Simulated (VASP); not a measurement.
# Y2C (R-3m) in VASP: further runs, part 3 of 3

VASP 6.6.1. Earlier steps stand in the parts before.

### 5 Electric field gradients, PBEsol (22.26 Å³/atom)

This run uses another cell than the first one, of 22.26 Å³/atom.

INCAR

```
SYSTEM = Y2C
ALGO = Normal
EDIFF = 1E-8
ENCUT = 520
GGA = PS
ISIF = 2
ISMEAR = -1
LASPH = .TRUE.
LCHARG = .FALSE.
LEFG = .TRUE.
LREAL = .FALSE.
LWAVE = .FALSE.
NBANDS = 20
NELM = 60
PREC = Accurate
SIGMA = 0.05
```

KPOINTS

```
k-points
0
G
  11 11 11
  0 0 0
```

POSCAR

```
Y2C
1.0
    1.8002549829      1.0393776990      5.9478108696
   -1.8002549829      1.0393776990      5.9478108696
    0.0000000000     -2.0787553979      5.9478108696
Y C
2 1
Direct
    0.2579300000      0.2579300000      0.2579300000
    0.7420700000      0.7420700000      0.7420700000
    0.0000000000      0.0000000000      0.0000000000
```

Potentials or basis: VASP PAW PBE potentials, release 64 (Y_sv, C).

The run is started by

```bash
$ cat potpaw_PBE.64/Y_sv/POTCAR potpaw_PBE.64/C/POTCAR > POTCAR
$ mpirun -np 1 vasp_std > vasp.out
```

OUTCAR:

```text
SYSTEM = Y2C
   EDIFF = 1E-8
   ENCUT = 520
   GGA = PS
   ISIF = 2
   ISMEAR = -1
   LASPH = .TRUE.
   LREAL = .FALSE.
   NELM = 60
   PREC = Accurate

 ion  position               nearest neighbor table
   1  0.258  0.258  0.258-   3 2.48   3 2.48   3 2.48   2 3.40   2 3.40   2 3.40   2 3.86   2 3.86
                             2 3.86
   2  0.742  0.742  0.742-   3 2.48   3 2.48   3 2.48   1 3.40   1 3.40   1 3.40   1 3.86   1 3.86
                             1 3.86
   3  0.000  0.000  0.000-   2 2.48   1 2.48   2 2.48   2 2.48   1 2.48   1 2.48

  LATTYP: Found a trigonal (rhomboedric) cell.
 ALAT       =     6.3006093471
 COS(alpha) =     0.8367200222

  Lattice vectors:

 A1 = (   1.8002549829,   1.0393776990,   5.9478108696)
 A2 = (  -1.8002549829,   1.0393776990,   5.9478108696)
 A3 = (   0.0000000000,  -2.0787553979,   5.9478108696)

Analysis of symmetry for initial positions (statically):
=====================================================================
 Subroutine PRICEL returns:
 Original cell was already a primitive cell.

 Routine SETGRP: Setting up the symmetry group for a
 trigonal (rhombohedral) supercell.

 Subroutine GETGRP returns: Found 12 space group operations
 (whereof 12 operations were pure point group operations)
 out of a pool of 12 trial point group operations.

The static configuration has the point symmetry D_3d.

Analysis of symmetry for dynamics (positions and initial velocities):
=====================================================================
 Subroutine PRICEL returns:
[... 169 lines left out ...]
      3     -18.9629      2.00000
      4     -18.3943      2.00000
      5     -18.3943      2.00000
      6     -18.3156      2.00000
[... 541 lines left out ...]
     19       8.1762      0.00000
     20       9.1041      0.00000

 [... further k-points ...]

------------------------ aborting loop because EDIFF is reached ----------------------------------------

  FORCE on cell =-STRESS in cart. coord.  units (eV):
  Direction    XX          YY          ZZ          XY          YZ          ZX
  --------------------------------------------------------------------------------------
  -------------------------------------------------------------------------------------
  Total       -0.8665319     -0.8665319      0.0784314      0.0000000      0.0000000      0.0000000
  in kB      -20.7911897    -20.7911897      1.8818486      0.0000000      0.0000000      0.0000000
  external PRESSURE =     -13.2335103 kB  Pullay stress =       0.0000000 kB

 VOLUME and BASIS-vectors are now :
 -----------------------------------------------------------------------------
  energy-cutoff  :      520.00
  volume of cell :       66.78
      direct lattice vectors                 reciprocal lattice vectors
     1.800254983  1.039377699  5.947810870     0.277738434  0.160352360  0.056043028
    -1.800254983  1.039377699  5.947810870    -0.277738434  0.160352360  0.056043028
     0.000000000 -2.078755398  5.947810870     0.000000000 -0.320704719  0.056043028

 POSITION                                       TOTAL-FORCE (eV/Angst)
 -----------------------------------------------------------------------------------
      0.00000      0.00000      4.60236         0.000000      0.000000      0.397087
      0.00000      0.00000     13.24108         0.000000     -0.000000     -0.397087
      0.00000      0.00000      0.00000         0.000000      0.000000     -0.000000
 -----------------------------------------------------------------------------------
    total drift:                                0.000000      0.000000     -0.000000

  FREE ENERGIE OF THE ION-ELECTRON SYSTEM (eV)
  ---------------------------------------------------
  free  energy   TOTEN  =       -24.2605385120 eV

  energy  without entropy=      -24.2350804788  energy(sigma->0) =      -24.24780950

 Electric field gradients (V/A^2)
---------------------------------------------------------------------
 ion       V_xx      V_yy      V_zz      V_xy      V_xz      V_yz
---------------------------------------------------------------------
   1       7.545     7.545   -15.090    -0.000    -0.000    -0.000
   2       7.545     7.545   -15.090    -0.000    -0.000    -0.000
   3      -3.738    -3.738     7.476    -0.000    -0.000    -0.000
---------------------------------------------------------------------

 Electric field gradients after diagonalization (V/A^2)
 (convention: |V_zz| > |V_xx| > |V_yy|)
----------------------------------------------------------------------
 ion       V_xx      V_yy      V_zz     asymmetry (V_yy - V_xx)/ V_zz
----------------------------------------------------------------------
   1       7.545     7.545   -15.090       0.000
   2       7.545     7.545   -15.090       0.000
   3      -3.738    -3.738     7.476       0.000
----------------------------------------------------------------------

           NMR quadrupolar parameters

 Cq : quadrupolar parameter    Cq=e*Q*V_zz/h
 eta: asymmetry parameters     (V_yy - V_xx)/ V_zz
 Q  : nuclear electric quadrupole moment in mb (millibarn)
----------------------------------------------------------------------
 ion       Cq(MHz)       eta       Q (mb)
----------------------------------------------------------------------
   1      -0.036       0.000       1.000
   2      -0.036       0.000       1.000
   3       0.018       0.000       1.000
----------------------------------------------------------------------
```

OSZICAR:

```text
N       E                     dE             d eps       ncg     rms          rms(c)
DAV:   1     0.107546552927E+03    0.10755E+03   -0.13304E+04  5840   0.125E+03
DAV:   2    -0.196359571140E+02   -0.12718E+03   -0.12365E+03  7340   0.278E+02
DAV:   3    -0.294058997687E+02   -0.97699E+01   -0.96858E+01  9620   0.530E+01
DAV:   4    -0.298241647746E+02   -0.41827E+00   -0.41716E+00  8032   0.997E+00
DAV:   5    -0.298334682288E+02   -0.93035E-02   -0.92988E-02  8460   0.135E+00    0.421E+01
DAV:   6    -0.244550175222E+02    0.53785E+01   -0.41864E+01  6580   0.235E+01    0.355E+01
DAV:   7    -0.242816368848E+02    0.17338E+00   -0.28447E+00  7168   0.738E+00    0.222E+01
DAV:   8    -0.242701406350E+02    0.11496E-01   -0.35582E-01  7900   0.359E+00    0.393E+00
DAV:   9    -0.242613693373E+02    0.87713E-02   -0.89381E-02  7540   0.143E+00    0.118E+00
DAV:  10    -0.242605513529E+02    0.81798E-03   -0.60168E-03  7524   0.457E-01    0.385E-01
DAV:  11    -0.242605442536E+02    0.70994E-05   -0.60009E-04  8560   0.163E-01    0.980E-02
DAV:  12    -0.242605387295E+02    0.55241E-05   -0.13064E-04  8868   0.674E-02    0.121E-02
DAV:  13    -0.242605390485E+02   -0.31901E-06   -0.37076E-06  8192   0.116E-02    0.152E-02
DAV:  14    -0.242605385014E+02    0.54705E-06   -0.92403E-07  7036   0.619E-03    0.164E-03
DAV:  15    -0.242605384807E+02    0.20694E-07   -0.39321E-08  7088   0.990E-04    0.129E-03
DAV:  16    -0.242605385188E+02   -0.38085E-07   -0.55601E-09  4568   0.426E-04    0.554E-04
DAV:  17    -0.242605385120E+02    0.68412E-08   -0.15236E-09  4500   0.273E-04
   1 F= -.24260539E+02 E0= -.24247809E+02  d E =-.254580E-01
```

stdout:

```text
POSCAR found type information on POSCAR Y C
 POSCAR found :  2 types and       3 ions
 scaLAPACK will be used
 -----------------------------------------------------------------------------
|                                                                             |
|                                                                             |
|     You enforced a specific xc type in the INCAR file but a different       |
|     I HOPE YOU KNOW WHAT YOU ARE DOING!                                     |
|                                                                             |
 -----------------------------------------------------------------------------

 LDA part: xc-table for (Slater+PW92), standard interpolation
 POSCAR, INCAR and KPOINTS ok, starting setup
 FFT: planning ... GRIDC
 FFT: planning ... GRID_SOFT
 FFT: planning ... GRID
 WAVECAR not read
 entering main loop
ion   1

ion   2

ion   3
```

It took 7.3 min on 1 thread of Intel Xeon Platinum 8259CL at 2.50GHz (Skylake/Cascade Lake), shared host; peak memory 0.46 GiB.

Results:

```
Free energy                             : -24.2605 eV
Pressure                                : -1.3 GPa
Largest force                           : 0.397 eV/Å
Band gap on the k mesh                  : zero (bands 13 and 14 overlap by 0.32 eV)
Largest electric field gradient by atom : Y -15.1; C +7.5 V/Å²
```

Forces on the atoms (eV/Å):
```
Y    0.000  0.000  0.397
Y    0.000  0.000 -0.397
C    0.000  0.000  0.000
```

Stress tensor (GPa, compression positive):
```
-2.08  0.00  0.00
 0.00 -2.08  0.00
 0.00  0.00  0.19
```

Levels at points of the mesh, in eV from the Fermi level:
```csv
k point,band 9,band 10,band 11,band 12,band 13,band 14,band 15,band 16,band 17,band 18
"(0.00, 0.00, 0.00)",-9.14,-3.36,-1.86,-1.27,-1.27,2.14,2.14,2.31,4.03,4.03
```

Electric field gradients, principal values (V/Å²):
| atom | least | middle | greatest (by size) |
| --- | --- | --- | --- |
| 1 Y | 7.545 | 7.545 | -15.090 |
| 2 Y | 7.545 | 7.545 | -15.090 |
| 3 C | -3.738 | -3.738 | 7.476 |

Caveat: without QUAD_EFG the Cq values of the log hold for a quadrupole moment of 1 mb, not for the nuclei; the PAW data sets were made with another functional, which shifts forces and pressure a little.

### 6 The runs side by side

```tsv
cell	gap on the mesh (eV)	pressure (GPa)	largest force (eV/Å)
a = 6.322 Å, angles 33.2°, 3 atoms	none	-2.1	0.47
a = 6.400 Å, angles 32.9°, 3 atoms	none	-3.7	0.69
a = 6.214 Å, angles 33.2°, 3 atoms	none	2.4	0.06
a = 6.301 Å, angles 33.2°, 3 atoms	none	-1.3	0.40
```

Alike in all rows: task electric field gradients; level PBEsol; potentials or basis VASP PAW PBE potentials, release 64 (Y_sv, C); no spin polarisation; k mesh 11 × 11 × 11; cutoff (eV) 520; smearing fermi-dirac 0.05 eV.

Caveats: the PAW data sets were made with another functional, which shifts forces and pressure a little; the cell stands under tension (at least some runs).

Total energies depend on the potentials used, so only differences within one code and one set of settings carry meaning.
